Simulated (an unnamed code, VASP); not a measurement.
**TiCo in two plane-wave programs**

Aim: how closely do two programs agree when they are given the same cell, functional and k mesh? The cell is a member of a volume series, scaled by 0.96 from a relaxed one, so a pressure remains.

Method: plane waves, with VASP 6.6.1 beside it; single point at PBE, in the unnamed code.

**1. Starting point**

The structure is cubic, space group Pm-3m (No. 221). Conventional cell: a = 2.925 Å, b = 2.925 Å, c = 2.925 Å, α = 90.00°, β = 90.00°, γ = 90.00°. Nearest to Ti lie 8 Co at 2.53 Å. Nearest to Co lie 8 Ti at 2.53 Å. Farther neighbours are not listed.

Structure file:

```cif
data_structure
_symmetry_space_group_name_H-M 'Pm-3m'
_symmetry_Int_Tables_number 221
_cell_length_a 2.9250
_cell_length_b 2.9250
_cell_length_c 2.9250
_cell_angle_alpha 90.000
_cell_angle_beta 90.000
_cell_angle_gamma 90.000
_cell_volume 25.02
loop_
_atom_site_label
_atom_site_type_symbol
_atom_site_symmetry_multiplicity
_atom_site_Wyckoff_symbol
_atom_site_fract_x
_atom_site_fract_y
_atom_site_fract_z
_atom_site_occupancy
Ti1 Ti 1 a 0.00000 0.00000 0.00000 1
Co1 Co 1 b 0.50000 0.50000 0.50000 1
```

**2. VASP: single point, PBE, volume scaled by 0.96**

A single point gives forces, pressure and levels at one fixed geometry, so differences don't come from the geometry; what else differs is listed under the comparison.

Lines of VASP's logs that name or quote its potential files are left out.

Contents of INCAR:

```
SYSTEM = TiCo
PREC = Accurate
ENCUT = 400
EDIFF = 1E-06
NELM = 100
ISMEAR = 1
SIGMA = 0.2
LREAL = .FALSE.
ALGO = Normal
GGA = PE
NBANDS = 18
ISPIN = 2
MAGMOM = -0.03 0.28
LASPH = .TRUE.
LMAXMIX = 4
LORBIT = 11
LWAVE = .FALSE.
LCHARG = .FALSE.
KPAR = 4
ISIF = 2
```

Contents of POSCAR:

```
TiCo
1.0
    2.9249824659      0.0000000000      0.0000000000
    0.0000000000      2.9249824659      0.0000000000
    0.0000000000      0.0000000000      2.9249824659
Ti Co
1 1
Direct
    0.0000000000      0.0000000000      0.0000000000
    0.5000000000      0.5000000000      0.5000000000
```

Contents of KPOINTS:

```
Automatic mesh
0
Gamma
8 8 8
0 0 0
```

The projector-augmented-wave data sets are Ti_sv and Co (PBE family, release 64).

On the command line:

```console
$ mpirun -np 4 vasp_std
```

Numbers of over 12 decimals in the logs are rounded to 6 here.

The log of the run:

```text
[banner, memory and clock lines left out]
running    4 mpi-ranks, on    1 nodes
 distrk:  each k-point on    1 cores,    4 groups
 distr:  one band on    1 cores,    1 groups

 POSCAR found type information on POSCAR TiCo
 POSCAR found :  2 types and       2 ions
 LDA part: xc-table for (Slater+PW92), standard interpolation
 POSCAR, INCAR and KPOINTS ok, starting setup
 FFT: planning ... GRIDC
 FFT: planning ... GRID_SOFT
 FFT: planning ... GRID
 WAVECAR not read
 entering main loop
       N       E                     dE             d eps       ncg     rms          rms(c)
DAV:   1     0.142056217544E+03    0.14206E+03   -0.85305E+03  2552   0.124E+03
DAV:   2    -0.988279466078E+01   -0.15194E+03   -0.14689E+03  2544   0.316E+02
DAV:   3    -0.175817093292E+02   -0.76989E+01   -0.76088E+01  3166   0.797E+01
DAV:   4    -0.177941354978E+02   -0.21243E+00   -0.21172E+00  3028   0.112E+01
DAV:   5    -0.178001524504E+02   -0.60170E-02   -0.60163E-02  3110   0.180E+00    0.139E+01
DAV:   6    -0.161299278051E+02    0.16702E+01   -0.99473E+00  2770   0.433E+01    0.690E+00
DAV:   7    -0.179248374364E+02   -0.17949E+01   -0.17421E+01  3198   0.389E+01    0.209E+01
DAV:   8    -0.156001859180E+02    0.23247E+01   -0.10928E+01  3090   0.296E+01    0.186E+00
DAV:   9    -0.156277492409E+02   -0.27563E-01   -0.23605E-01  3084   0.447E+00    0.195E+00
DAV:  10    -0.156071813821E+02    0.20568E-01   -0.63472E-02  3292   0.305E+00    0.537E-01
DAV:  11    -0.156062098345E+02    0.97155E-03   -0.25253E-03  2954   0.516E-01    0.318E-01
DAV:  12    -0.156056143720E+02    0.59546E-03   -0.12537E-03  3136   0.332E-01    0.140E-01
DAV:  13    -0.156054561176E+02    0.15825E-03   -0.35578E-04  3744   0.150E-01    0.385E-02
DAV:  14    -0.156054523295E+02    0.37881E-05   -0.18689E-05  3158   0.411E-02    0.263E-02
DAV:  15    -0.156054507362E+02    0.15933E-05   -0.16750E-05  3000   0.389E-02    0.899E-03
DAV:  16    -0.156054513351E+02   -0.59899E-06   -0.46315E-06  1894   0.169E-02
   1 F= -.15605451E+02 E0= -.15607662E+02  d E =0.663229E-02  mag=     0.0025
```

Parts of OUTCAR (step 2):

```text
ion  position               nearest neighbor table
   1  0.000  0.000  0.000-   2 2.53   2 2.53   2 2.53   2 2.53   2 2.53   2 2.53   2 2.53   2 2.53

  LATTYP: Found a simple cubic cell.
 ALAT       =     2.9249824659

 Subroutine GETGRP returns: Found 48 space group operations
 (whereof 48 operations were pure point group operations)

The static configuration has the point symmetry O_h .

 Found     35 irreducible k-points:

   k-points           NKPTS =     35   k-points in BZ     NKDIM =     35   number of bands    NBANDS=     18

   dimension x,y,z NGX =    20 NGY =   20 NGZ =   20
   dimension x,y,z NGXF=    40 NGYF=   40 NGZF=   40

   ENCUT  =  400.0 eV  29.40 Ry    5.42 a.u.   4.77  4.77  4.77*2*pi/ulx,y,z

   NELECT =      21.0000    total number of electrons

 k-points in reciprocal lattice and weights: Automatic mesh
   0.00000000  0.00000000  0.00000000       0.002
   0.12500000  0.00000000  0.00000000       0.012
   0.25000000  0.00000000  0.00000000       0.012
   0.37500000  0.00000000  0.00000000       0.012
   0.50000000  0.00000000  0.00000000       0.006
   0.12500000  0.12500000  0.00000000       0.023
   0.25000000  0.12500000  0.00000000       0.047
   0.37500000  0.12500000  0.00000000       0.047
   0.50000000  0.12500000  0.00000000       0.023
[...]
0.50000000  0.50000000  0.37500000       0.012
   0.50000000  0.50000000  0.50000000       0.002

 average (electrostatic) potential at core
       1 -70.3810       2 -77.9158

 E-fermi :  10.7339

 spin component 1
 k-point     1 :       0.0000    0.0000    0.0000
  band No.  band energies     occupation
    ...
      6       6.6541      1.00000
      7       6.6541      1.00000
      8       9.1639      1.00000
      9       9.1639      1.00000
     10       9.1639      1.00000
     11      11.5525     -0.00000
     12      11.5525     -0.00000
     13      13.6464     -0.00000
     14      13.6464     -0.00000
     15      13.6464     -0.00000
    ...

 k-point     2 :       0.1250    0.0000    0.0000
  band No.  band energies     occupation
    ...
      6       6.8021      1.00000
      7       6.8086      1.00000
      8       9.1428      1.00000
      9       9.1428      1.00000
     10       9.2234      1.00000
     11      11.3779     -0.00003
     12      11.6158     -0.00000
     13      13.2152     -0.00000
     14      13.2152     -0.00000
     15      13.5719     -0.00000
    ...

 k-point     3 :       0.2500    0.0000    0.0000
  band No.  band energies     occupation
    ...
      6       7.1485      1.00000
      7       7.2206      1.00000
      8       9.1029      1.00000
      9       9.1029      1.00000
     10       9.3756      1.00000
     11      10.8911      0.01362
     12      11.6699     -0.00000
     13      12.3671     -0.00000
     14      12.3671     -0.00000
     15      13.3828     -0.00000
    ...

 k-point     4 :       0.3750    0.0000    0.0000
  band No.  band energies     occupation
    ...
      7       7.8045      1.00000
      8       9.0849      1.00000
      9       9.0849      1.00000
     10       9.5432      1.00000
     11      10.2327      1.00113
     12      11.3126     -0.00017
     13      11.6614     -0.00000
     14      11.6614     -0.00000
     15      13.1774     -0.00000
     16      15.1994      0.00000
    ...

 k-point     5 :       0.5000    0.0000    0.0000
  band No.  band energies     occupation
    ...
      7       8.1764      1.00000
      8       9.0864      1.00000
      9       9.0864      1.00000
     10       9.6185      1.00000
     11       9.8284      1.00000
     12      10.9094     -0.00732
     13      11.3908     -0.00002
     14      11.3908     -0.00002
     15      13.0866     -0.00000
     16      14.8886      0.00000
    ...

 k-point     6 :       0.1250    0.1250    0.0000
  band No.  band energies     occupation
    ...
      6       6.9283      1.00000
      7       6.9720      1.00000
      8       9.0140      1.00000
      9       9.1000      1.00000
     10       9.3479      1.00000
     11      11.3760     -0.00003
     12      11.5752     -0.00000
     13      12.7844     -0.00000
     14      12.8443     -0.00000
     15      13.5980     -0.00000
    ...

  Total        1.2353067      1.2353067      1.2353067      0.0000000      0.0000000      0.0000000
  in kB       79.0889088     79.0889088     79.0889088      0.0000000      0.0000000      0.0000000
  external PRESSURE =      79.0889088 kB  Pullay stress =       0.0000000 kB

  energy-cutoff  :      400.00
  volume of cell :       25.02
      direct lattice vectors                 reciprocal lattice vectors
     2.924982466  0.000000000  0.000000000     0.341882391  0.000000000  0.000000000
     0.000000000  2.924982466  0.000000000     0.000000000  0.341882391  0.000000000
     0.000000000  0.000000000  2.924982466     0.000000000  0.000000000  0.341882391

 POSITION                                       TOTAL-FORCE (eV/Angst)
 -----------------------------------------------------------------------------------
      0.00000      0.00000      0.00000         0.000000      0.000000      0.000000
      1.46249      1.46249      1.46249         0.000000      0.000000      0.000000
 -----------------------------------------------------------------------------------
    total drift:                               -0.000000      0.000000      0.000000

  FREE ENERGIE OF THE ION-ELECTRON SYSTEM (eV)
  ---------------------------------------------------
  free  energy   TOTEN  =       -15.6054513351 eV

  energy  without entropy=      -15.6120836248  energy(sigma->0) =      -15.60766210

 total charge
# of ion       s       p       d       tot
------------------------------------------
    1        2.258   6.202   1.907  10.367
    2        0.549   0.481   7.381   8.411
--------------------------------------------------
tot          2.807   6.684   9.288  18.778

 magnetization (x)
# of ion       s       p       d       tot
------------------------------------------
    1       -0.000  -0.000  -0.001  -0.001
    2        0.000  -0.000   0.004   0.004
--------------------------------------------------
tot          0.000  -0.000   0.003   0.003

[... 6 further parts left out ...]
```

The run ends at a pressure of 7.91 GPa.

**3. The unnamed code: single point, PBE, volume scaled by 0.96**

The unnamed code runs on its default PAW (the set named soft_2) files.

The same cell, functional, mesh and smearing now go to the unnamed code, which takes its cutoff from its data sets.

Contents of input.yaml:

```yaml
crystal:
  lattice:
    - [2.9249824659, 0.0, 0.0]
    - [0.0, 2.9249824659, 0.0]
    - [0.0, 0.0, 2.9249824659]
  atoms:
    - { symbol: Ti, position: [0.0, 0.0, 0.0], spin: -0.03 }
    - { symbol: Co, position: [0.5, 0.5, 0.5], spin: 0.28 }
hamiltonian:
  xc: pbe
  pseudopotentials: { kind: paw }
magnetization:
  spin_polarized: true
kpoints:
  mp_grid: { grid: [8, 8, 8] }
scf:
  occupations: { method: methfessel_paxton, width: 0.2 }
  n_extra_bands: 6
output:
  forces: true
  stress: true
  eigenvalues: true
```

On the command line:

```console
$ dft run input.yaml --threads 2 --pin off --max-ram 4608MiB --backend cpu --events-out ev --progress --plain --runs-dir out
```

The log of the run:

```text
scf.n_extra_bands = 6 over 15 filled bands (N_el = 29.0): the run solves 21 bands
Engine: dft, aarch64-unknown-linux-gnu
Pseudopotentials: kind: paw
Pseudopotential: Ti, paw, valence charge 12, recommended cutoff 420 eV (normal), Ti.paw
Pseudopotential: Co, paw, valence charge 17, recommended cutoff 420 eV (normal), Co.paw
Functional definition: PBE
  parameter kappa = 0.804
  parameter beta = 0.066725
  exchange = pbe_x(kappa = kappa, mu = beta*pi^2/3)
  correlation = pbe_c(beta = beta)
Crystal: 2 atoms, lattice volume = 25.025 Å³
Basis set: ecut = 420 eV, 461 PW (Γ), exchange–correlation on 40×40×40 points (8 copies of the dense FFT grid, shifted against one another)
Bands: 21, of which v1, the nominal top of the filled ones, is band 15 counted from 1 (14 counted from 0)
Symmetry: 48 space group operations
Space group: Pm-3m (ITA 221), of the structure as read, at distance tolerance 2.9e-5 Å
Magnetic group: BNS 221.92 (UNI 1594), of the structure as read, at distance tolerance 2.9e-5 Å
k-points: 35 of 512
Non-local potential: Ti, projectors of the file, l = 0: 3, l = 1: 2, l = 2: 3, l = 3: 1
Non-local potential: Co, projectors of the file, l = 0: 3, l = 1: 2, l = 2: 3, l = 3: 1
PAW form: soft (Blöchl's): semilocal exchange-correlation on the pseudo side does not see the compensation charge
PAW one-centre angular grid: Ti, 590 points (default); XC on 64 Gauss nodes
PAW one-centre angular grid: Co, 590 points (default); XC on 64 Gauss nodes
Initial density: superposition of atomic densities (chi_scale 0.1, normalization cell)
Starting moments: Σ|m| = 0.31 μB on 2 of 2 sites
Initial wavefunctions: pseudopotential atomic-orbital guess
Functional: x = pbe(κ = 0.804, μ = 0.219515), c = pbe(β = 0.066725)
SCF iter   1: F=—  HF=-7626.426313 eV  |F-HF|=—  |Δ(HF+E_count)|=         —  Δρ=6.91e-2 (↑3.84e-2 ↓6.91e-2)  dr2=1.90e0  dr2_m=9.23e-2  M=0.406 μB ∫|m|=0.476 μB  β_m=0.30  ethr=3.10e-3  ⟨swp⟩=4.7  Hψ=5395  notcnv=0
Mixer restart at iter 1: flushing history
preconditioner: auto → none  [metal: Δε(μ)=0.023 eV  Ē_g=6.574 eV  σ=0.200 eV  W_gap=0.06  n_scr=6 (ndim 8)  ℏωp=26.8 eV  f_vac=0.000  D(μ)=2.69/eV (n_scr^D=32)  sad-step TF]
SCF iter   2: F=—  HF=-7625.733249 eV  |F-HF|=—  |Δ(HF+E_count)|=   6.93e-1  Δρ=2.81e-2 (↑2.67e-2 ↓2.81e-2)  dr2=7.97e-1  dr2_m=2.16e-2  M=0.347 μB ∫|m|=0.432 μB  β_m=0.38  ethr=3.10e-3  ⟨swp⟩=2.7  Hψ=2745  notcnv=0  defer=74
SCF iter   3: F=—  HF=-7626.081017 eV  |F-HF|=—  |Δ(HF+E_count)|=   3.48e-1  Δρ=3.73e-2 (↑1.94e-2 ↓3.73e-2)  dr2=7.15e-2  dr2_m=1.68e-1  M=0.554 μB ∫|m|=0.641 μB  β_m=0.40  ethr=2.75e-3  ⟨swp⟩=2.4  Hψ=2443  notcnv=0  defer=74
SCF iter   4: F=—  HF=-7626.342046 eV  |F-HF|=—  |Δ(HF+E_count)|=   2.61e-1  Δρ=1.95e-2 (↑1.95e-2 ↓1.64e-2)  dr2=8.56e-3  dr2_m=6.93e-2  M=0.557 μB ∫|m|=0.654 μB  β_m=0.64  ethr=2.47e-4  ⟨swp⟩=2.0  Hψ=2318  notcnv=0  defer=62
SCF iter   5: F=—  HF=-7626.576554 eV  |F-HF|=—  |Δ(HF+E_count)|=   2.35e-1  Δρ=6.62e-3 (↑6.62e-3 ↓2.37e-3)  dr2=3.84e-3  dr2_m=4.42e-3  M=0.625 μB ∫|m|=0.737 μB  β_m=0.79  ethr=2.95e-5  ⟨swp⟩=2.0  Hψ=2877  notcnv=0  defer=62
SCF iter   6: F=—  HF=-7626.577299 eV  |F-HF|=—  |Δ(HF+E_count)|=   7.45e-4  Δρ=4.22e-3 (↑1.22e-3 ↓4.22e-3)  dr2=4.76e-3  dr2_m=5.48e-4  M=0.660 μB ∫|m|=0.781 μB  β_m=0.90  ethr=1.33e-5  ⟨swp⟩=2.0  Hψ=2761  notcnv=0  defer=62
SCF iter   7: F=—  HF=-7626.577904 eV  |F-HF|=—  |Δ(HF+E_count)|=   6.04e-4  Δρ=2.78e-3 (↑3.02e-4 ↓2.78e-3)  dr2=1.53e-3  dr2_m=4.29e-4  M=0.667 μB ∫|m|=0.791 μB  β_m=0.95  ethr=1.33e-5  ⟨swp⟩=1.3  Hψ=1702  notcnv=0  defer=62
SCF iter   8: F=—  HF=-7626.578103 eV  |F-HF|=—  |Δ(HF+E_count)|=   1.99e-4  Δρ=1.73e-3 (↑5.75e-4 ↓1.73e-3)  dr2=3.01e-4  dr2_m=2.93e-4  M=0.686 μB ∫|m|=0.814 μB  β_m=0.97  ethr=5.29e-6  ⟨swp⟩=1.5  Hψ=1675  notcnv=0  defer=62
SCF iter   9: F=—  HF=-7626.578147 eV  |F-HF|=—  |Δ(HF+E_count)|=   4.38e-5  Δρ=6.29e-4 (↑6.29e-4 ↓3.51e-4)  dr2=1.82e-4  dr2_m=4.85e-6  M=0.713 μB ∫|m|=0.846 μB  β_m=0.89  ethr=1.04e-6  ⟨swp⟩=2.0  Hψ=1953  notcnv=0  defer=62
[...]
iteration 10: the input's own smearing fills from here on; a Gaussian of 0.2 eV has filled iterations ahead of it
[...]
SCF iter  14: F=—  HF=-7626.553394 eV  |F-HF|=—  |Δ(HF+E_count)|=   2.08e-4  S|Δr|=    0.00e0  Δρ=2.94e-3 (↑2.94e-3 ↓1.79e-3)  dr2=2.73e-4  dr2_m=1.25e-3  M=0.766 μB ∫|m|=0.885 μB  β_m=0.14  ethr=1.14e-7  ⟨swp⟩=2.0  Hψ=2500  notcnv=0  defer=62
SCF iter  15: F=-7626.553621 eV  HF=-7626.553433 eV  |F-HF|=1.88e-4  |Δ(HF+E_count)|=   3.93e-5  S|Δr|=    0.00e0  Δρ=2.38e-3 (↑2.24e-3 ↓2.38e-3)  dr2=3.72e-5  dr2_m=1.21e-3  M=0.771 μB ∫|m|=0.891 μB  β_m=0.51  ethr=1.14e-7  ⟨swp⟩=2.0  Hψ=2509  notcnv=0  defer=62
SCF iter  16: F=-7626.553895 eV  HF=-7626.553728 eV  |F-HF|=1.67e-4  |Δ(HF+E_count)|=   2.95e-4  S|Δr|=    0.00e0  Δρ=2.38e-3 (↑2.11e-3 ↓2.38e-3)  dr2=3.02e-5  dr2_m=1.16e-3  M=0.788 μB ∫|m|=0.907 μB  β_m=0.62  ethr=1.14e-7  ⟨swp⟩=2.1  Hψ=2279  notcnv=0  defer=62
SCF iter  17: F=-7626.554261 eV  HF=-7626.554226 eV  |F-HF|=3.53e-5  |Δ(HF+E_count)|=   4.98e-4  S|Δr|=    0.00e0  Δρ=2.05e-3 (↑1.74e-3 ↓2.05e-3)  dr2=9.86e-5  dr2_m=8.11e-4  M=0.818 μB ∫|m|=0.937 μB  β_m=0.81  ethr=1.04e-7  ⟨swp⟩=2.0  Hψ=2470  notcnv=0  defer=62
SCF iter  18: F=-7626.554572 eV  HF=-7626.554621 eV  |F-HF|=4.89e-5  |Δ(HF+E_count)|=   3.95e-4  S|Δr|=    0.00e0  Δρ=1.43e-3 (↑8.42e-4 ↓1.43e-3)  dr2=1.04e-4  dr2_m=2.90e-4  M=0.841 μB ∫|m|=0.970 μB  β_m=0.91  ethr=1.04e-7  ⟨swp⟩=2.2  Hψ=2560  notcnv=0  defer=62
SCF iter  19: F=-7626.554665 eV  HF=-7626.554726 eV  |F-HF|=6.17e-5  |Δ(HF+E_count)|=   1.05e-4  S|Δr|=    0.00e0  Δρ=9.99e-4 (↑4.16e-4 ↓9.99e-4)  dr2=9.10e-5  dr2_m=1.09e-4  M=0.878 μB ∫|m|=1.015 μB  β_m=0.87  ethr=1.04e-7  ⟨swp⟩=2.6  Hψ=2676  notcnv=0  defer=62
SCF iter  20: F=-7626.554769 eV  HF=-7626.554772 eV  |F-HF|=3.20e-6  |Δ(HF+E_count)|=   4.58e-5  S|Δr|=    0.00e0  Δρ=1.77e-4 (↑5.58e-5 ↓1.77e-4)  dr2=4.23e-6  dr2_m=2.79e-6  M=0.867 μB ∫|m|=1.003 μB  β_m=0.93  ethr=1.04e-7  ⟨swp⟩=2.0  Hψ=2159  notcnv=0  defer=62
SCF iter  21: F=-7626.554772 eV  HF=-7626.554773 eV  |F-HF|=9.39e-7  |Δ(HF+E_count)|=   8.01e-7  S|Δr|=    0.00e0  Δρ=9.40e-5 (↑2.85e-5 ↓9.40e-5)  dr2=1.16e-6  dr2_m=7.78e-7  M=0.867 μB ∫|m|=1.002 μB  β_m=0.97  ethr=1.46e-8  ⟨swp⟩=1.5  Hψ=1479  notcnv=0  defer=62
SCF iter  22: F=-7626.554773 eV  HF=-7626.554773 eV  |F-HF|=1.31e-9  |Δ(HF+E_count)|=   2.33e-7  S|Δr|=    0.00e0  Δρ=2.40e-5 (↑1.61e-5 ↓2.40e-5)  dr2=1.85e-8  dr2_m=9.09e-8  M=0.866 μB ∫|m|=1.001 μB  β_m=0.98  ethr=3.45e-10  ⟨swp⟩=7.1  Hψ=5832  notcnv=0
SCF iter  23: F=-7626.554773 eV  HF=-7626.554773 eV  |F-HF|=2.98e-10  |Δ(HF+E_count)|=   4.76e-8  S|Δr|=    0.00e0  Δρ=3.00e-6 (↑3.00e-6 ↓2.82e-6)  dr2=7.17e-10  dr2_m=1.80e-9  M=0.865 μB ∫|m|=1.000 μB  ethr=6.36e-11  ⟨swp⟩=3.9  Hψ=4171  notcnv=0
SCF 1 converged in 23 iterations: F = -7626.554773 eV  dr2 = 7.17e-10
  greatest PAW one-centre occupation: 1.000 electrons in one spin orbital (limit 2), on the Co atom at site 1 (counted from 0), in its partial waves of l = 1
this state was not tested for a lower state beside it, because cold or Methfessel-Paxton smearing, or corrected tetrahedra, fill the levels in a way that the test cannot read (fill_not_monotonic; see scf.lower_state_search)
SCF converged after 23 iterations
Magnetization: 0.8654 μB (14.9327 up, 14.0673 down)
Absolute magnetization: 1.0065 μB (∫|ρ↑−ρ↓|, with the PAW one-centre terms)
Spin contamination: 0.0566 ħ² per cell (⟨S²⟩ above its minimum at these occupations)
Per-site moments (μB) at R_I (Å): [(0.00510097, 1.044908), (0.907229, 1.044908)]
Free energy (F): -7626.554773 eV
Harris-Foulkes:  -7626.554773 eV  (|F-HF|=2.98e-10)
Internal energy: -7626.551011 eV  (E = F + TS)
E sigma→0 (E₀):  -7626.553833 eV
Entropy (-TS):   -0.003762 eV (-1.881 meV/atom)
Fermi energy:    17.876069 eV
--- Per-component energies (eV) ---
  E_band       = -370.519211
  E_kinetic    = 733.134285
  E_local      = -3763.790688  (includes V_loc(G=0)·N_el)
  E_nonlocal   = 459.804527
  E_hartree    = 1595.998275
  E_xc         = -258.970399
  E_vxc        = -330.488453  (∫ρ·V_xc dr)
  E_paw        = -2563.285479  (= ΣΔE_a)
  E_vpaw       = -661.174973  (= ΣTr[D̂ρ^β])
  E_aug_tail   = 0.000212  (compensation charges beyond the density's cutoff)
  E_ewald      = -3829.441744
  E_smearing   = -0.003762  (= −TS)
  E_closure    = -0.000000  (closes the sum)
  Σ components = -7626.554773   (vs F -7626.554773, Δ=0.00e0)
--- Forces (eV/Å), atoms counted from 1 ---
  atom   1  Ti    -0.00000000     0.00000000     0.00000000
  atom   2  Co     0.00000000     0.00000000    -0.00000000
  max |Σ_I F_I| component: 7.89e-30 eV/Å
--- Stress (GPa, compression-positive) ---
       11.972992      -0.000000       0.000000
        0.000000      11.972992       0.000000
        0.000000      -0.000000      11.972992
  P = ⅓ Tr σ = 11.9730 GPa (119.730 kbar)
--- Band table (eV; the first three rows and the last of 70) ---
  k-point 0 ↑: bands = [... 11 lower, 15.9243, 15.9243, 15.9243, 18.4417, 18.4417, 20.8069, 20.8069, 20.8069, ... 2 higher]
  k-point 1 ↑: bands = [... 11 lower, 15.9010, 15.9010, 15.9773, 18.2909, 18.4976, 20.3754, 20.3754, 20.7393, ... 2 higher]
  k-point 2 ↑: bands = [... 11 lower, 15.8537, 15.8537, 16.1121, 17.8786, 18.4934, 19.5337, 19.5337, 20.5695, ... 2 higher]
  k-point 34 ↓: bands = [... 11 lower, 15.6276, 15.6276, 15.6276, 17.8984, 17.8984, 21.3332, 21.3332, 25.5555, ... 2 higher]
```

Wall time 3.6 s (2 threads of Arm Neoverse V2, shared host); peak memory 0.33 GiB.

In the SCF lines HF is the Harris–Foulkes energy and dr2 the Hartree energy of the density residual, in eV; the loop may stop once dr2 is under the threshold and the program's other checks hold. Hψ counts applications of the Hamiltonian.

The run ends at a pressure of 11.97 GPa.

**4. Differences**

Known differences besides the potentials themselves: the data sets hold 29 valence electrons in the unnamed code (default PAW (the set named soft_2) files) and 21 in VASP; the cutoff is 420 eV in the unnamed code and 400 eV in VASP; site moments are counted in spheres of each program's own size. Total energies have different zeros and are not compared.

Both answers:

| quantity | unnamed code | VASP | difference |
| --- | --- | --- | --- |
| pressure (GPa) | 11.97 | 7.91 | +4.06 |
| pressure without the unnamed code's Pulay correction (GPa) | 11.88 | 7.91 | +3.97 |
| total moment (μB) | 0.87 | 0.00 | +0.86 |
| moment on Co2 (μB) | 0.91 | 0.00 | +0.90 |

By their total or site moments the two runs ended in different magnetic states; the other differences may follow from that, so they don't measure the programs' precision. The unnamed code's pressure holds a Pulay correction of 0.09 GPa; VASP's holds none.

(Part 1 of 2 ends here.)

[Lines on the potential files, build, host, timing and source positions are cut from VASP's logs without a mark.]

[Logs are printed without paths, hosts, clocks, repeated set-up lines and the standing remarks that a program may print on its own settings, such as how far it seeks lower states.]

[Hosts, paths, dates, database ids (printed as entryN), source tags and the programs' standing remarks are cut or masked in the printed files.]
